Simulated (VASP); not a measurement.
# TeAs (I4/mmm) in VASP: a series of runs

The runs below take TeAs through single point, with PBEsol.

All numbers are computed with VASP 6.6.1; they aren't measurements. Logs are shortened: lines on timing, memory, paths and dates and some standing lists are left out, and cuts for length are marked.

### Step 1. The cell of the first run

It takes space group I4/mmm (No. 139, tetragonal). Conventional cell: a = 4.197 Å, b = 4.197 Å, c = 5.490 Å, α = 90.00°, β = 90.00°, γ = 90.00°. Within 3.6 Å of Te (site symmetry 4/mmm) lie 6 As at 2.75 to 2.97 Å. As (site symmetry 4/mmm) has 6 Te at 2.75 to 2.97 Å within 3.6 Å.

### Step 2. Single point, PBEsol (strain -0.0750 x Voigt [0, 1, 0, 0, 0, 0])

Contents of INCAR:

```
  PREC = Accurate
  ENCUT = 520
  EDIFF = 1E-6
  ISMEAR = 0
  SIGMA = 0.15
  LREAL = False
  LASPH = True
  NELM = 100
  ALGO = Normal
  ISIF = 2
  LWAVE = False
  LCHARG = False
  GGA = PS
  NBANDS = 12
```

Contents of KPOINTS:

```
regular mesh
0
Gamma
  14 14 14
```

Contents of POSCAR:

```
TeAs
1.0
    0.0000000000      2.7450919750      2.9676670000
    2.9676670000      0.0000000000      2.9676670000
    2.9676670000      2.7450919750      0.0000000000
Te As
1 1
Direct
    0.5000000000      0.5000000000      0.5000000000
    0.0000000000      0.0000000000      0.0000000000
```

Potentials or basis: VASP PAW PBE potentials, release 64 (Te, As).

The run is started by

```sh
$ cat potpaw_PBE.64/Te/POTCAR potpaw_PBE.64/As/POTCAR > POTCAR
$ mpirun -np 1 vasp_std > vasp.out
```

OUTCAR:

```text
PREC = Accurate
   ENCUT = 520
   EDIFF = 1E-6
   ISMEAR = 0
   LREAL = False
   LASPH = True
   NELM = 100
   ISIF = 2
   GGA = PS

 ion  position               nearest neighbor table
   1  0.500  0.500  0.500-   2 2.75   2 2.75   2 2.97   2 2.97   2 2.97   2 2.97
   2  0.000  0.000  0.000-   1 2.75   1 2.75   1 2.97   1 2.97   1 2.97   1 2.97

  LATTYP: Found a body centered tetragonal cell.
 ALAT       =     4.1969149200
 C/A-ratio  =     1.3081475452

  Lattice vectors:

 A1 = (   0.0000000000,  -2.7450919750,   2.9676670000)
 A2 = (   0.0000000000,  -2.7450919750,  -2.9676670000)
 A3 = (   2.9676670000,   2.7450919750,   0.0000000000)

Analysis of symmetry for initial positions (statically):
=====================================================================
 Subroutine PRICEL returns:
 Original cell was already a primitive cell.

 Routine SETGRP: Setting up the symmetry group for a
 body centered tetragonal supercell.

 Subroutine GETGRP returns: Found 16 space group operations
 (whereof 16 operations were pure point group operations)
 out of a pool of 16 trial point group operations.

The static configuration has the point symmetry D_4h.

Analysis of symmetry for dynamics (positions and initial velocities):
=====================================================================
 Subroutine PRICEL returns:
 Original cell was already a primitive cell.

 Routine SETGRP: Setting up the symmetry group for a
 body centered tetragonal supercell.

 Subroutine GETGRP returns: Found 16 space group operations
 (whereof 16 operations were pure point group operations)
 out of a pool of 16 trial point group operations.

The dynamic configuration has the point symmetry D_4h.

 Subroutine INISYM returns: Found 16 space group operations
 (whereof 16 operations are pure point group operations),
 and found     1 'primitive' translations

----------------------------------------------------------------------------------------

                                     Primitive cell

  volume of cell :      48.3523

  direct lattice vectors                    reciprocal lattice vectors
     0.000000000  2.745091975  2.967667000    -0.168482515  0.182143260  0.168482515
     2.967667000  0.000000000  2.967667000     0.168482515 -0.182143260  0.168482515
     2.967667000  2.745091975  0.000000000     0.168482515  0.182143260 -0.168482515

  length of vectors
     4.042595376  4.196914920  4.042595376     0.299914792  0.299914792  0.299914792

  position of ions in fractional coordinates (direct lattice)
     0.500000000  0.500000000  0.500000000
[... 88 lines left out ...]
   PSTRESS=    0.0 pullay stress
   NELECT =      11.0000    total number of electrons
   NUPDOWN=      -1.0000    fix difference up-down
   EMIN   =  10.00;   EMAX   =-10.00  energy-range for DOS
   EFERMI =   0.00;   METHOD = LEGACY
   ISMEAR =     0;   SIGMA  =   0.15  broadening in eV -4-tet -1-fermi 0-gaus
   EFERMI_NEDOS =   21; number of points for ismear=-14 and -15
   IALGO  =     38    algorithm
   IMIX   =      4    mixing-type and parameters
     AMIX     =   0.40;   BMIX     =  1.00
     AMIX_MAG =   1.60;   BMIX_MAG =  1.00
  volume/ion in A,a.u.               =      24.18       163.15
  Fermi-wavevector in a.u.,A,eV,Ry     =   0.999386  1.888566 13.589127  0.998773
  Thomas-Fermi vector in A             =   2.131673
   LORBIT       =      0    0 simple, 1 ext, 2 COOP (PROOUT), +10 PAW based schemes
   GGA     = PS    functional components
   LHFCALC =     F    Hartree Fock is set to
   AEXX    =    0.0000 exact exchange contribution
   IVDW    =     0    specifies the selected vdW correction
   LEPSILON=     F    determine dielectric tensor
   LRPA    =     F    only Hartree local field effects (RPA)
 non-spin polarized calculation
 Gauss-broadening in eV      SIGMA  =   0.15
  energy-cutoff  :      520.00
  volume of cell :       48.35
 maximum number of plane-waves:      1323
   NGX = 15   NGY = 15   NGZ = 15

 number of electron      10.9999999 magnetization

 Free energy of the ion-electron system (eV)
  ---------------------------------------------------
  ext. energy  EPLUGINS =         0.00000000
  ---------------------------------------------------
  free energy    TOTEN  =        -8.39741800 eV

  energy without entropy =       -8.38823092  energy(sigma->0) =       -8.39282446

 E-fermi :   7.2347     XC(G=0): -10.2461

 val. band max:        7.1868116292   @ k =   0.3571  -0.4286   0.1429
 cond. band min:       7.2370542153   @ k =   0.1429   0.3571   0.0714
 fundamental gap:      0.0502425861
 Fermi energy:         7.2347118700

 k-point     1 :       0.0000    0.0000    0.0000
  band No.  band energies     occupation
      1      -7.6681      2.00000
      2       0.6783      2.00000
      3       3.5878      2.00000
      4       4.9527      2.00000
      5       4.9527      2.00000
      6       8.9719      0.00000
      7       8.9719      0.00000
      8      11.4174      0.00000
      9      11.7758      0.00000
     10      11.7758      0.00000
     11      12.5345      0.00000
     12      13.7164      0.00000
[... 331 lines left out ...]
 k-point    24 :       0.2857    0.1429    0.0000
  band No.  band energies     occupation
      1      -6.8586      2.00000
      2      -1.3378      2.00000
      3       3.2843      2.00000
      4       4.2429      2.00000
      5       4.7138      2.00000
      6       7.5048      0.01088
      7       8.7448      0.00000
      8      10.8364      0.00000
      9      10.9780      0.00000
     10      14.1591      0.00000
     11      14.7390      0.00000
     12      15.5624      0.00000

 [... further k-points ...]

------------------------ aborting loop because EDIFF is reached ----------------------------------------

  FORCE on cell =-STRESS in cart. coord.  units (eV):
  Direction    XX          YY          ZZ          XY          YZ          ZX
  --------------------------------------------------------------------------------------
  -------------------------------------------------------------------------------------
  Total       -0.2603141      3.7450241     -0.2603141      0.0000000      0.0000000      0.0000000
  in kB       -8.6256352    124.0931952     -8.6256352      0.0000000      0.0000000      0.0000000
  external PRESSURE =      35.6139749 kB  Pullay stress =       0.0000000 kB

 VOLUME and BASIS-vectors are now :
 -----------------------------------------------------------------------------
  energy-cutoff  :      520.00
  volume of cell :       48.35
      direct lattice vectors                 reciprocal lattice vectors
     0.000000000  2.745091975  2.967667000    -0.168482515  0.182143260  0.168482515
     2.967667000  0.000000000  2.967667000     0.168482515 -0.182143260  0.168482515
     2.967667000  2.745091975  0.000000000     0.168482515  0.182143260 -0.168482515

 POSITION                                       TOTAL-FORCE (eV/Angst)
 -----------------------------------------------------------------------------------
      2.96767      2.74509      2.96767         0.000000      0.000000      0.000000
      0.00000      0.00000      0.00000        -0.000000      0.000000     -0.000000
 -----------------------------------------------------------------------------------
    total drift:                               -0.000000     -0.000000      0.000000

  FREE ENERGIE OF THE ION-ELECTRON SYSTEM (eV)
  ---------------------------------------------------
  free  energy   TOTEN  =        -8.3974179970 eV

  energy  without entropy=       -8.3882309163  energy(sigma->0) =       -8.39282446
```

stdout:

```text
POSCAR found type information on POSCAR TeAs
 POSCAR found :  2 types and       2 ions
 scaLAPACK will be used
 -----------------------------------------------------------------------------
|                                                                             |
|                                                                             |
|     You enforced a specific xc type in the INCAR file but a different       |
|     I HOPE YOU KNOW WHAT YOU ARE DOING!                                     |
|                                                                             |
 -----------------------------------------------------------------------------

 LDA part: xc-table for (Slater+PW92), standard interpolation
 POSCAR, INCAR and KPOINTS ok, starting setup
 FFT: planning ... GRIDC
 FFT: planning ... GRID_SOFT
 FFT: planning ... GRID
 WAVECAR not read
 entering main loop
```

It took 47 s on 1 thread of Intel Xeon 6975P-C (Granite Rapids), shared host; peak memory 0.29 GiB.

Results:

```yaml
Free_energy: -8.3974 eV
Pressure: 3.6 GPa
Band_gap_on_the_k_mesh: zero (an odd number of electrons rules out a gap without spin polarisation)
```

Stress tensor (GPa, compression positive):
```
-0.86  0.00  0.00
 0.00 12.41  0.00
 0.00  0.00 -0.86
```

Caveat: the cell differs from its parent crystal (strain -0.0750 x Voigt [0, 1, 0, 0, 0, 0]); the cell stands under pressure; the PAW data sets were made with another functional, which shifts forces and pressure a little; spin-orbit coupling is left out, which moves the levels of the heavy elements.

[end of part 1 of 2]
